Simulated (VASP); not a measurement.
# NbN with PBEsol: from relaxation to properties

What structure does NbN take at this level, and what are its properties? The steps: full relaxation (PBEsol), second relaxation, density, ELF and potential (PBEsol), band structure (PBEsol), total and projected DOS (PBEsol), vibrations at Γ (PBEsol), volume scan with PBEsol and fit for PBEsol. The start is a cell from a database of measured crystal structures.

Main program and level: VASP 6.6.1; PBEsol; plane waves and PAW (Nb_sv, N).

## Step 1: Starting point

Before any relaxation, the start is as follows. Symmetry: P6_3/mmc, No. 194, hexagonal system. The conventional cell has a = 2.967 Å, b = 2.967 Å, c = 5.538 Å, α = 90.00°, β = 90.00°, γ = 120.00°. Nearest to Nb lie 6 N at 2.20 Å. Nearest to N lie 6 Nb at 2.20 Å. Farther neighbours and most contacts between anions are not listed.

As a file:

```xyz
4
Lattice="2.9670 0.0000 0.0000 -1.4835 2.5695 0.0000 0.0000 0.0000 5.5380" Properties=species:S:1:pos:R:3 pbc="T T T"
Nb    0.0000    1.7130    1.3845
Nb    1.4835    0.8565    4.1535
N     0.0000    0.0000    0.0000
N     0.0000    0.0000    2.7690
```

## Step 2: Full relaxation (PBEsol)

Properties are meant for the cell that this level of theory prefers, so cell and atoms are relaxed first (ISIF = 3) until forces and stress are small; EDIFFG sets the threshold. PBEsol restores the gradient expansion of exchange and is tuned for the cells of solids.

The input, INCAR:

```
SYSTEM = NbN
PREC = Accurate
ENCUT = 520
EDIFF = 1E-06
NELM = 100
ISMEAR = 0
SIGMA = 0.05
LREAL = .FALSE.
ALGO = Normal
GGA = PS
NBANDS = 24
LASPH = .TRUE.
LORBIT = 11
LWAVE = .FALSE.
LCHARG = .FALSE.
KPAR = 4
IBRION = 2
NSW = 60
ISIF = 3
EDIFFG = -0.01
```

The input, POSCAR:

```
NbN
1.0
    2.9670000000      0.0000000000      0.0000000000
   -1.4835000000      2.5694973730      0.0000000000
    0.0000000000      0.0000000000      5.5380000000
Nb N
2 2
Direct
    0.3333333333      0.6666666667      0.2500000000
    0.6666666667      0.3333333333      0.7500000000
    0.0000000000      0.0000000000      0.0000000000
    0.0000000000      0.0000000000      0.5000000000
```

The input, KPOINTS:

```
Automatic mesh
0
Gamma
9 9 4
0 0 0
```

PAW data sets: Nb_sv and N (PBE family, release 64).

Command:

```bash
$ mpirun -np 4 vasp_std
```

The program printed:

```text
[banner, memory and clock lines left out]
running    4 mpi-ranks, on    1 nodes
 distrk:  each k-point on    1 cores,    4 groups
 distr:  one band on    1 cores,    1 groups

 POSCAR found type information on POSCAR NbN
 POSCAR found :  2 types and       4 ions
|                                                                             |
|               ----> ADVICE to this user running VASP <----                  |
|                                                                             |
|     You enforced a specific xc type in the INCAR file but a different       |
|     [... a line on the potential file left out ...]
|     I HOPE YOU KNOW WHAT YOU ARE DOING!                                     |
|                                                                             |

 LDA part: xc-table for (Slater+PW92), standard interpolation
 POSCAR, INCAR and KPOINTS ok, starting setup
 FFT: planning ... GRIDC
 FFT: planning ... GRID_SOFT
 FFT: planning ... GRID
 WAVECAR not read
 entering main loop
       N       E                     dE             d eps       ncg     rms          rms(c)
DAV:   1     0.398565811441E+03    0.39857E+03   -0.20302E+04  1728   0.160E+03
DAV:   2    -0.140995972047E+02   -0.41267E+03   -0.40231E+03  2024   0.607E+02
DAV:   3    -0.485572542177E+02   -0.34458E+02   -0.33748E+02  3120   0.133E+02
DAV:   4    -0.503481455921E+02   -0.17909E+01   -0.17869E+01  2560   0.268E+01
DAV:   5    -0.504334850383E+02   -0.85339E-01   -0.84924E-01  2960   0.564E+00    0.178E+01
DAV:   6    -0.445941395607E+02    0.58393E+01   -0.34197E+01  2640   0.385E+01    0.613E+00
DAV:   7    -0.444414033648E+02    0.15274E+00   -0.25350E+00  2944   0.108E+01    0.386E+00
DAV:   8    -0.444181196672E+02    0.23284E-01   -0.32244E-01  2472   0.371E+00    0.947E-01
DAV:   9    -0.444143250680E+02    0.37946E-02   -0.61149E-02  3128   0.190E+00    0.474E-01
DAV:  10    -0.444142786556E+02    0.46412E-04   -0.90337E-03  2568   0.883E-01    0.121E-01
DAV:  11    -0.444142146094E+02    0.64046E-04   -0.72050E-04  2536   0.275E-01    0.461E-02
DAV:  12    -0.444142119264E+02    0.26830E-05   -0.24844E-05  2728   0.462E-02    0.235E-02
DAV:  13    -0.444142117637E+02    0.16271E-06   -0.24135E-06  1736   0.211E-02
   1 F= -.44414212E+02 E0= -.44413686E+02  d E =-.444142E+02
 curvature:   0.00 expect dE= 0.000E+00 dE for cont linesearch  0.000E+00
 trial: gam= 0.00000 g(F)=  0.200E-46 g(S)=  0.426E-01 ort = 0.000E+00 (trialstep = 0.100E+01)
 search vector abs. value=  0.426E-01
 bond charge predicted
       N       E                     dE             d eps       ncg     rms          rms(c)
DAV:   1    -0.447216701428E+02   -0.30746E+00   -0.13435E+01  2080   0.423E+01    0.513E+00
DAV:   2    -0.444659325709E+02    0.25574E+00   -0.10537E+00  2560   0.107E+01    0.208E+00
DAV:   3    -0.443741963118E+02    0.91736E-01   -0.33579E-01  2888   0.519E+00    0.809E-01
DAV:   4    -0.443821154116E+02   -0.79191E-02   -0.53007E-02  2736   0.120E+00    0.361E-01
DAV:   5    -0.443875110137E+02   -0.53956E-02   -0.20234E-02  3312   0.893E-01    0.237E-01
DAV:   6    -0.443880085307E+02   -0.49752E-03   -0.17517E-03  2296   0.339E-01    0.478E-02
DAV:   7    -0.443880723411E+02   -0.63810E-04   -0.29666E-04  3128   0.112E-01    0.193E-02
DAV:   8    -0.443880736896E+02   -0.13485E-05   -0.56820E-05  2248   0.552E-02    0.239E-02
DAV:   9    -0.443880709797E+02    0.27099E-05   -0.94774E-06  2440   0.311E-02    0.506E-03
DAV:  10    -0.443880707951E+02    0.18462E-06   -0.42162E-07  1248   0.726E-03
   2 F= -.44388071E+02 E0= -.44387548E+02  d E =0.261410E-01
[...]
3 F= -.44421098E+02 E0= -.44420578E+02  d E =-.688597E-02
[...]
4 F= -.44421097E+02 E0= -.44420578E+02  d E =-.688560E-02
 curvature:  -0.15 expect dE=-0.140E-04 dE for cont linesearch -0.120E-06
 ZBRENT: accuracy reached
 trial: gam= 0.00656 g(F)=  0.458E-46 g(S)=  0.939E-04 ort =-0.186E-03 (trialstep = 0.864E+00)
 search vector abs. value=  0.933E-04
 bond charge predicted
       N       E                     dE             d eps       ncg     rms          rms(c)
DAV:   1    -0.444212349831E+02   -0.13833E-03   -0.99447E-03  1792   0.908E-01    0.726E-02
DAV:   2    -0.444211610770E+02    0.73906E-04   -0.50556E-04  2144   0.187E-01    0.394E-02
DAV:   3    -0.444211227764E+02    0.38301E-04   -0.12933E-04  2616   0.926E-02    0.726E-03
DAV:   4    -0.444211227045E+02    0.71941E-07   -0.53849E-06  1992   0.230E-02
   5 F= -.44421123E+02 E0= -.44420597E+02  d E =-.253362E-04
 trial-energy change:   -0.000025  1 .order   -0.000026   -0.000080    0.000029
 step:   0.6342(harm=  0.6342)  dis= 0.00000  next Energy=   -44.421127 (dE=-0.294E-04)
 reached required accuracy - stopping structural energy minimisation
```

It took 38 s on 4 MPI ranks of Intel Xeon Platinum 8488C (Sapphire Rapids), shared host; peak memory 0.71 GiB; 2.5 min of CPU time.

The logs omit lines about the potential files and the build; timing stands in the text.

Parts of OUTCAR (step 2):

```text
ion  position               nearest neighbor table
   1  0.333  0.667  0.250-   3 2.20   4 2.20   3 2.20   4 2.20   3 2.20   4 2.20
   2  0.667  0.333  0.750-   3 2.20   4 2.20   3 2.20   4 2.20   3 2.20   4 2.20
   3  0.000  0.000  0.000-   1 2.20   2 2.20   1 2.20   2 2.20   2 2.20   1 2.20
   4  0.000  0.000  0.500-   1 2.20   2 2.20   1 2.20   2 2.20   2 2.20   1 2.20

  LATTYP: Found a hexagonal cell.
 ALAT       =     2.9670000000
 C/A-ratio  =     1.8665318504

 Subroutine GETGRP returns: Found 24 space group operations
 (whereof 12 operations were pure point group operations)

The static configuration has the point symmetry D_3d.
 The point group associated with its full space group is D_6h.

 Found     36 irreducible k-points:

   k-points           NKPTS =     36   k-points in BZ     NKDIM =     36   number of bands    NBANDS=     24

   dimension x,y,z NGX =    24 NGY =   24 NGZ =   42
   dimension x,y,z NGXF=    48 NGYF=   48 NGZF=   84

   ENCUT  =  520.0 eV  38.22 Ry    6.18 a.u.   5.52  5.52 10.30*2*pi/ulx,y,z

   NELECT =      36.0000    total number of electrons

 k-points in reciprocal lattice and weights: Automatic mesh
   0.00000000  0.00000000  0.00000000       0.003
   0.11111111  0.00000000  0.00000000       0.019
   0.22222222  0.00000000  0.00000000       0.019
   0.33333333  0.00000000  0.00000000       0.019
   0.44444444  0.00000000  0.00000000       0.019
   0.11111111  0.11111111  0.00000000       0.019
   0.22222222  0.11111111  0.00000000       0.037
   0.33333333  0.11111111  0.00000000       0.037
   0.44444444  0.11111111  0.00000000       0.019
[...]
0.33333333  0.22222222  0.50000000       0.037
   0.33333333  0.33333333  0.50000000       0.006

 average (electrostatic) potential at core
       1 -75.6287       2 -75.6287       3 -56.2662       4 -56.2662

 E-fermi :  13.7699

 k-point     1 :       0.0000    0.0000    0.0000
  band No.  band energies     occupation
    ...
     15       9.5832      2.00000
     16      10.7990      2.00000
     17      10.9930      2.00000
     18      12.6499      2.00000
     19      12.6499      2.00000
     20      14.0334      0.00000
     21      14.0334      0.00000
     22      14.4283      0.00000
     23      16.3151      0.00000
     24      17.3667      0.00000

 k-point     2 :       0.1111    0.0000    0.0000
  band No.  band energies     occupation
    ...
     15       9.2045      2.00000
     16      10.5696      2.00000
     17      11.1599      2.00000
     18      11.7909      2.00000
     19      13.0332      2.00000
     20      14.4471      0.00000
     21      15.0200      0.00000
     22      15.2986      0.00000
     23      16.8523      0.00000
     24      17.2650      0.00000

 k-point     3 :       0.2222    0.0000    0.0000
  band No.  band energies     occupation
    ...
     14       8.4692      2.00000
     15       9.1862      2.00000
     16      10.3094      2.00000
     17      10.5951      2.00000
     18      12.3429      2.00000
     19      14.1210      0.00000
     20      15.1447      0.00000
     21      15.6902      0.00000
     22      16.5693      0.00000
     23      16.6344      0.00000
    ...

  Total       -0.0038214     -0.0038214      0.0362310      0.0000000      0.0000000     -0.0000000
  in kB       -0.1468412     -0.1468412      1.3922055      0.0000000      0.0000000     -0.0000000
  external PRESSURE =       0.3661743 kB  Pullay stress =       0.0000000 kB

  energy-cutoff  :      520.00
  volume of cell :       41.70
      direct lattice vectors                 reciprocal lattice vectors
     2.956677287 -0.000000000 -0.000000000     0.338217500  0.195269965 -0.000000000
    -1.478338643  2.560557641  0.000000000    -0.000000000  0.390539929 -0.000000000
     0.000000000  0.000000000  5.507435343     0.000000000 -0.000000000  0.181572717

 POSITION                                       TOTAL-FORCE (eV/Angst)
 -----------------------------------------------------------------------------------
     -0.00000      1.70704      1.37686        -0.000000      0.000000      0.000000
      1.47834      0.85352      4.13058         0.000000     -0.000000      0.000000
      2.95668      0.00000      5.50744         0.000000     -0.000000      0.000000
      2.95668      0.00000      2.75372         0.000000     -0.000000      0.000000
 -----------------------------------------------------------------------------------
    total drift:                               -0.000000      0.000000     -0.000000

  FREE ENERGIE OF THE ION-ELECTRON SYSTEM (eV)
  ---------------------------------------------------
  free  energy   TOTEN  =       -44.4211227045 eV

  energy  without entropy=      -44.4200708332  energy(sigma->0) =      -44.42059677

 reached required accuracy - stopping structural energy minimisation

 total charge
# of ion       s       p       d       tot
------------------------------------------
    1        2.157   6.071   2.459  10.688
    2        2.157   6.071   2.459  10.688
    3        1.228   2.513   0.000   3.742
    4        1.228   2.513   0.000   3.742
--------------------------------------------------
tot          6.771  17.170   4.919  28.859

[... 3 further parts left out ...]
```

The k-mesh is coarse for a metal. The PAW data sets were made with PBE, which is usual practice but a small mismatch for other functionals. The run keeps the 24 symmetry operations of its start, so it cannot find a distortion of lower symmetry.

Step by step:

| step | energy less that of the first step (eV) | largest force (eV/Å) | pressure (GPa) | volume (Å³) |
| --- | --- | --- | --- | --- |
| 1 | 0.0000 | 0.0000 | -4.09 | 42.22 |
| 2 | 0.0261 | 0.0000 | 9.80 | 40.59 |
| 3 | -0.0069 | 0.0000 | -0.03 | 41.70 |
| 4 | -0.0069 | 0.0000 | 0.04 | 41.69 |
| 5 | -0.0069 | 0.0000 | 0.04 | 41.70 |

| conventional cell, symmetrised | before | after | change |
| --- | --- | --- | --- |
| a (Å) | 2.967 | 2.957 | -0.3 % |
| b (Å) | 2.967 | 2.957 | -0.3 % |
| c (Å) | 5.538 | 5.507 | -0.6 % |
| volume (Å³/atom) | 10.56 | 10.42 | -1.2 % |

Final coordinates:

```xyz
4
Lattice="2.9567 0.0000 0.0000 -1.4783 2.5606 0.0000 0.0000 0.0000 5.5074" Properties=species:S:1:pos:R:3 pbc="T T T"
Nb    0.0000    1.7070    1.3769
Nb    1.4783    0.8535    4.1306
N     0.0000    0.0000    0.0000
N     0.0000    0.0000    2.7537
```

This step gave:

```yaml
electrons: 36
bands: 24
irreducible_k_points: 36
symmetry_operations: 24
free_energy_toten: -44.42 eV
energy_at_zero_smearing: -44.42 eV
fermi_energy: 13.77 eV
pressure: 0.03662 GPa
metallic: yes
scf_cycles_over_all_ionic_steps: 40
```

It ends with forces that vanish by symmetry and a pressure of 0.04 GPa. The volume lies -1.2 % from that of the database's start, which holds the thermal and zero-point expansion of its experiment.

## Step 3: Second relaxation

A relaxation keeps the plane waves of the cell it began with, so it is repeated from the new cell, on a basis made for it.

INCAR is that of step 2.

The input, POSCAR:

```
NbN
1.0
    2.9566772867      0.0000000000      0.0000000000
   -1.4783386434      2.5605576411      0.0000000000
    0.0000000000      0.0000000000      5.5074353430
Nb N
2 2
Direct
    0.3333333333      0.6666666667      0.2500000000
    0.6666666667      0.3333333333      0.7500000000
    0.0000000000      0.0000000000      0.0000000000
    0.0000000000      0.0000000000      0.5000000000
```

KPOINTS is that of step 2.

Command:

```bash
$ mpirun -np 4 vasp_std
```

The program printed:

```text
[banner, memory and clock lines left out]
running    4 mpi-ranks, on    1 nodes
 distrk:  each k-point on    1 cores,    4 groups
 distr:  one band on    1 cores,    1 groups

 POSCAR found type information on POSCAR NbN
 POSCAR found :  2 types and       4 ions
 [... a notice as in an earlier step ...]

 LDA part: xc-table for (Slater+PW92), standard interpolation
 POSCAR, INCAR and KPOINTS ok, starting setup
 FFT: planning ... GRIDC
 FFT: planning ... GRID_SOFT
 FFT: planning ... GRID
 WAVECAR not read
 entering main loop
       N       E                     dE             d eps       ncg     rms          rms(c)
DAV:   1     0.403779856467E+03    0.40378E+03   -0.20395E+04  1728   0.161E+03
DAV:   2    -0.156261465160E+02   -0.41941E+03   -0.40890E+03  2040   0.609E+02
DAV:   3    -0.484852365577E+02   -0.32859E+02   -0.32444E+02  3056   0.135E+02
DAV:   4    -0.503416328236E+02   -0.18564E+01   -0.18525E+01  2592   0.269E+01
DAV:   5    -0.504198415143E+02   -0.78209E-01   -0.78080E-01  2848   0.561E+00    0.180E+01
DAV:   6    -0.445753900451E+02    0.58445E+01   -0.33801E+01  2632   0.386E+01    0.617E+00
DAV:   7    -0.444450562020E+02    0.13033E+00   -0.25145E+00  2960   0.108E+01    0.397E+00
DAV:   8    -0.444230764371E+02    0.21980E-01   -0.30589E-01  2376   0.375E+00    0.913E-01
DAV:   9    -0.444203548738E+02    0.27216E-02   -0.67651E-02  3176   0.195E+00    0.503E-01
DAV:  10    -0.444205472451E+02   -0.19237E-03   -0.67277E-03  2504   0.802E-01    0.166E-01
DAV:  11    -0.444204566866E+02    0.90558E-04   -0.10062E-03  2320   0.273E-01    0.455E-02
DAV:  12    -0.444204566361E+02    0.50521E-07   -0.57748E-05  2856   0.703E-02    0.291E-02
DAV:  13    -0.444204560223E+02    0.61384E-06   -0.17835E-05  2680   0.413E-02    0.147E-02
DAV:  14    -0.444204552738E+02    0.74846E-06   -0.29538E-06  1968   0.155E-02
   1 F= -.44420455E+02 E0= -.44419929E+02  d E =-.444205E+02
 curvature:   0.00 expect dE= 0.000E+00 dE for cont linesearch  0.000E+00
 trial: gam= 0.00000 g(F)=  0.191E-47 g(S)=  0.211E-04 ort = 0.000E+00 (trialstep = 0.100E+01)
 search vector abs. value=  0.211E-04
 bond charge predicted
       N       E                     dE             d eps       ncg     rms          rms(c)
DAV:   1    -0.444205211232E+02   -0.65101E-04   -0.38844E-03  2176   0.640E-01    0.628E-02
DAV:   2    -0.444204743716E+02    0.46752E-04   -0.26084E-04  2536   0.155E-01    0.303E-02
DAV:   3    -0.444204541304E+02    0.20241E-04   -0.56580E-05  2664   0.669E-02    0.851E-03
DAV:   4    -0.444204542442E+02   -0.11378E-06   -0.85106E-06  2752   0.170E-02
   2 F= -.44420454E+02 E0= -.44419931E+02  d E =0.102963E-05
 trial-energy change:    0.000001  1 .order   -0.000002   -0.000021    0.000017
 step:   0.5526(harm=  0.5526)  dis= 0.00000  next Energy=   -44.420461 (dE=-0.582E-05)
 reached required accuracy - stopping structural energy minimisation
```

The job ended after 14 s (4 MPI ranks; peak memory 0.7 GiB).

From OUTCAR (step 3):

```text
  LATTYP: Found a hexagonal cell.
 ALAT       =     2.9566772867
 C/A-ratio  =     1.8627110127

 Found     36 irreducible k-points:

   ENCUT  =  520.0 eV  38.22 Ry    6.18 a.u.   5.50  5.50 10.24*2*pi/ulx,y,z

   NELECT =      36.0000    total number of electrons

 E-fermi :  13.7587

 k-point     1 :       0.0000    0.0000    0.0000
  band No.  band energies     occupation
    ...
     15       9.5806      2.00000
     16      10.7889      2.00000
     17      10.9830      2.00000
     18      12.6431      2.00000
     19      12.6431      2.00000
     20      14.0295      0.00000
     21      14.0295      0.00000
     22      14.4184      0.00000
     23      16.3088      0.00000
     24      17.3529      0.00000

 k-point     2 :       0.1111    0.0000    0.0000
  band No.  band energies     occupation
    ...
     15       9.2021      2.00000
     16      10.5605      2.00000
     17      11.1500      2.00000
     18      11.7845      2.00000
     19      13.0263      2.00000
     20      14.4422      0.00000
     21      15.0147      0.00000
     22      15.2873      0.00000
     23      16.8411      0.00000
     24      17.2565      0.00000

  Total       -0.0147669     -0.0147669     -0.0355022      0.0000000     -0.0000000      0.0000000
  in kB       -0.5671740     -0.5671740     -1.3635844      0.0000000     -0.0000000      0.0000000
  external PRESSURE =      -0.8326441 kB  Pullay stress =       0.0000000 kB

  energy-cutoff  :      520.00
  volume of cell :       41.71
      direct lattice vectors                 reciprocal lattice vectors
     2.956599129  0.000000000  0.000000000     0.338226441  0.195275127  0.000000000
    -1.478299565  2.560489955 -0.000000000    -0.000000000  0.390550253  0.000000000
     0.000000000 -0.000000000  5.510204856    -0.000000000  0.000000000  0.181481456

 POSITION                                       TOTAL-FORCE (eV/Angst)
 -----------------------------------------------------------------------------------
     -0.00000      1.70699      1.37755        -0.000000     -0.000000      0.000000
      1.47830      0.85350      4.13265         0.000000      0.000000      0.000000
      0.00000      0.00000     -0.00000        -0.000000     -0.000000      0.000000
      0.00000     -0.00000      2.75510        -0.000000     -0.000000      0.000000
 -----------------------------------------------------------------------------------
    total drift:                               -0.000000      0.000000     -0.000000

  FREE ENERGIE OF THE ION-ELECTRON SYSTEM (eV)
  ---------------------------------------------------
  free  energy   TOTEN  =       -44.4204542442 eV

  energy  without entropy=      -44.4194079969  energy(sigma->0) =      -44.41993112

 total charge
# of ion       s       p       d       tot
------------------------------------------
    1        2.157   6.071   2.459  10.687
    2        2.157   6.071   2.459  10.687
    3        1.228   2.513   0.000   3.741
    4        1.228   2.513   0.000   3.741
--------------------------------------------------
tot          6.771  17.169   4.918  28.858

[... 6 parts as in an earlier step ...]

[... 6 further parts left out ...]
```

CONTCAR:

```
NbN
   1.00000000000000
     2.9565991294586977    0.0000000000000015    0.0000000000000000
    -1.4782995647793462    2.5604899549435398   -0.0000000000000000
     0.0000000000000000   -0.0000000000000000    5.5102048564503612
  Nb              N
     2     2
Direct
     0.3333333332999970    0.6666666667000030    0.2500000000000000
     0.6666666667000030    0.3333333332999970    0.7500000000000000
     0.0000000000000000    0.0000000000000000    0.0000000000000000
     0.0000000000000000    0.0000000000000000    0.5000000000000000
```

Little changed from the start: no atom moved by 0.005 Å and no cell edge by 0.1 %.

This step gave:

```yaml
fermi_energy: 13.76 eV
pressure: -0.08326 GPa
scf_cycles_over_all_ionic_steps: 18
```

It ends with forces that vanish by symmetry and a pressure of -0.08 GPa. The volume moved by only 0.04 %, so the volume is settled.

[end of part 1 of 6]

[Lines on the potential files, build, host, timing and source positions are cut from VASP's logs without a mark.]

[Logs are printed without paths, hosts, clocks, repeated set-up lines and the standing remarks that a program may print on its own settings, such as how far it seeks lower states.]

[Hosts, paths, dates, database ids (printed as entryN), source tags and the programs' standing remarks are cut or masked in the printed files.]

[A measured line is paired with the nearest computed mode of its activity, which favours agreement.]

[In band tables of VASP the shares of atoms and orbitals are scaled to a sum of 1 inside the atoms' spheres.]
